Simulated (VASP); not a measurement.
# LuSe (Fm-3m) in VASP: a series of runs, part 2 of 2

VASP 6.6.1. Earlier steps stand in the parts before.

### 5 Single point, PBEsol (21.45 Å³/atom)

This run uses another cell than the first one, of 21.45 Å³/atom.

INCAR

```
  PREC = Accurate
  ENCUT = 520
  EDIFF = 1E-7
  ISMEAR = -1
  SIGMA = 0.02
  LREAL = False
  LASPH = True
  NELM = 100
  ALGO = Normal
  ISIF = 2
  LWAVE = False
  LCHARG = False
  GGA = PS
  NBANDS = 22
```

KPOINTS

```
Automatic mesh
0
Gamma
  9 9 9
```

POSCAR

```
LuSe
1.0
    0.0000000000      2.7786755156      2.7786755156
    2.7786755156      0.0000000000      2.7786755156
    2.7786755156      2.7786755156      0.0000000000
Lu Se
1 1
Direct
    0.0000000000      0.0000000000      0.0000000000
    0.5000000000      0.5000000000      0.5000000000
```

Potentials or basis: VASP PAW PBE potentials, release 64 (Lu, Se).

Command:

```bash
$ cat potpaw_PBE.64/Lu/POTCAR potpaw_PBE.64/Se/POTCAR > POTCAR
$ mpirun -np 1 vasp_std > vasp.out
```

OUTCAR:

```text
PREC = Accurate
   ENCUT = 520
   EDIFF = 1E-7
   ISMEAR = -1
   LREAL = False
   LASPH = True
   NELM = 100
   ISIF = 2
   GGA = PS

 ion  position               nearest neighbor table
   1  0.000  0.000  0.000-   2 2.78   2 2.78   2 2.78   2 2.78   2 2.78   2 2.78
   2  0.500  0.500  0.500-   1 2.78   1 2.78   1 2.78   1 2.78   1 2.78   1 2.78

  LATTYP: Found a face centered cubic cell.
 ALAT       =     5.5573510312

  Lattice vectors:

 A1 = (   0.0000000000,   2.7786755156,   2.7786755156)
 A2 = (   2.7786755156,   0.0000000000,   2.7786755156)
 A3 = (   2.7786755156,   2.7786755156,   0.0000000000)

Analysis of symmetry for initial positions (statically):
=====================================================================
 Subroutine PRICEL returns:
 Original cell was already a primitive cell.

 Routine SETGRP: Setting up the symmetry group for a
 face centered cubic supercell.

 Subroutine GETGRP returns: Found 48 space group operations
 (whereof 48 operations were pure point group operations)
 out of a pool of 48 trial point group operations.
[... 158 lines left out ...]
  ---------------------------------------------------
  free energy    TOTEN  =       -12.03793127 eV

  energy without entropy =      -12.03528960  energy(sigma->0) =      -12.03661044

 E-fermi :   5.8282     XC(G=0): -11.2992

 val. band max:        5.8234115918   @ k =   0.1111   0.0000   0.0000
 cond. band min:       5.8387514535   @ k =   0.4444   0.2222   0.1111
 fundamental gap:      0.0153398617
 Fermi energy:         5.8282316844

 k-point     1 :       0.0000    0.0000    0.0000
  band No.  band energies     occupation
      1     -51.4927      2.00000
      2     -22.1619      2.00000
      3     -22.1619      2.00000
      4     -22.1619      2.00000
      5     -10.0948      2.00000
      6      -0.3929      2.00000
[... 589 lines left out ...]
     21      10.0365      0.00000
     22      14.1457      0.00000

 [... further k-points ...]

------------------------ aborting loop because EDIFF is reached ----------------------------------------

  FORCE on cell =-STRESS in cart. coord.  units (eV):
  Direction    XX          YY          ZZ          XY          YZ          ZX
  --------------------------------------------------------------------------------------
  -------------------------------------------------------------------------------------
  Total        0.0376595      0.0376595      0.0376595      0.0000000     -0.0000000      0.0000000
  in kB        1.4061806      1.4061806      1.4061806      0.0000000     -0.0000000      0.0000000
  external PRESSURE =       1.4061806 kB  Pullay stress =       0.0000000 kB

 VOLUME and BASIS-vectors are now :
 -----------------------------------------------------------------------------
  energy-cutoff  :      520.00
  volume of cell :       42.91
      direct lattice vectors                 reciprocal lattice vectors
     0.000000000  2.778675516  2.778675516    -0.179941845  0.179941845  0.179941845
     2.778675516  0.000000000  2.778675516     0.179941845 -0.179941845  0.179941845
     2.778675516  2.778675516  0.000000000     0.179941845  0.179941845 -0.179941845

 POSITION                                       TOTAL-FORCE (eV/Angst)
 -----------------------------------------------------------------------------------
      0.00000      0.00000      0.00000        -0.000000     -0.000000     -0.000000
      2.77868      2.77868      2.77868         0.000000      0.000000      0.000000
 -----------------------------------------------------------------------------------
    total drift:                               -0.000000      0.000000      0.000000

  FREE ENERGIE OF THE ION-ELECTRON SYSTEM (eV)
  ---------------------------------------------------
  free  energy   TOTEN  =       -12.0379312710 eV

  energy  without entropy=      -12.0352896017  energy(sigma->0) =      -12.03661044
```

OSZICAR:

```text
N       E                     dE             d eps       ncg     rms          rms(c)
DAV:   1     0.142704739276E+03    0.14270E+03   -0.12372E+04  2072   0.438E+03
DAV:   2     0.505608483036E-02   -0.14270E+03   -0.13499E+03  1780   0.494E+02
DAV:   3    -0.117577807313E+02   -0.11763E+02   -0.11572E+02  1776   0.865E+01
DAV:   4    -0.122179140080E+02   -0.46013E+00   -0.45806E+00  2122   0.159E+01
DAV:   5    -0.122325516942E+02   -0.14638E-01   -0.14629E-01  1958   0.275E+00    0.639E+00
DAV:   6    -0.120682984297E+02    0.16425E+00   -0.35542E-01  2556   0.275E+01    0.353E+00
DAV:   7    -0.120410524031E+02    0.27246E-01   -0.15596E-01  2392   0.413E+00    0.916E-01
DAV:   8    -0.120379087899E+02    0.31436E-02   -0.15866E-02  2558   0.261E+00    0.122E-01
DAV:   9    -0.120378855090E+02    0.23281E-04   -0.14252E-03  2470   0.677E-01    0.736E-02
DAV:  10    -0.120379327076E+02   -0.47199E-04   -0.18917E-04  2396   0.203E-01    0.189E-02
DAV:  11    -0.120379312146E+02    0.14930E-05   -0.20920E-05  2494   0.918E-02    0.507E-03
DAV:  12    -0.120379313484E+02   -0.13376E-06   -0.28111E-06  2272   0.142E-02    0.138E-03
DAV:  13    -0.120379312710E+02    0.77396E-07   -0.14747E-07  1816   0.558E-03
   1 F= -.12037931E+02 E0= -.12036610E+02  d E =-.264167E-02
```

It took 54 s on 1 thread of Intel Xeon Platinum 8259CL at 2.50GHz (Skylake/Cascade Lake), shared host; peak memory 0.2 GiB.

What came out:

```yaml
Free_energy: -12.0379 eV
Pressure: 0.1 GPa
Band_gap_on_the_k_mesh: zero (an odd number of electrons rules out a gap without spin polarisation)
```

Caveat: the PAW data sets were made with another functional, which shifts forces and pressure a little; spin-orbit coupling is left out, which moves the levels of the heavy elements; an odd number of electrons without spin polarisation forces a metal; a magnetic or distorted state may lie lower.

### 6 Summary

```csv
cell,gap on the mesh (eV),pressure (GPa)
"a = 3.862 Å, angles 60.0°, 2 atoms",none,5.5
"a = 3.890 Å, angles 60.0°, 2 atoms",none,3.2
"a = 3.916 Å, angles 60.0°, 2 atoms",none,1.1
"a = 3.930 Å, angles 60.0°, 2 atoms",none,0.1
```

Alike in all rows: task single point; level PBEsol; potentials or basis VASP PAW PBE potentials, release 64 (Lu, Se); no spin polarisation; k mesh 9 × 9 × 9; cutoff (eV) 520; smearing fermi-dirac 0.02 eV.

Caveats: the PAW data sets were made with another functional, which shifts forces and pressure a little; spin-orbit coupling is left out, which moves the levels of the heavy elements; an odd number of electrons without spin polarisation forces a metal; a magnetic or distorted state may lie lower; the cell stands under pressure (at least some runs).

Absolute energies hang on the potentials; compare differences alone.

The gap in the log of VASP goes by the Fermi energy; the results here count the filled bands.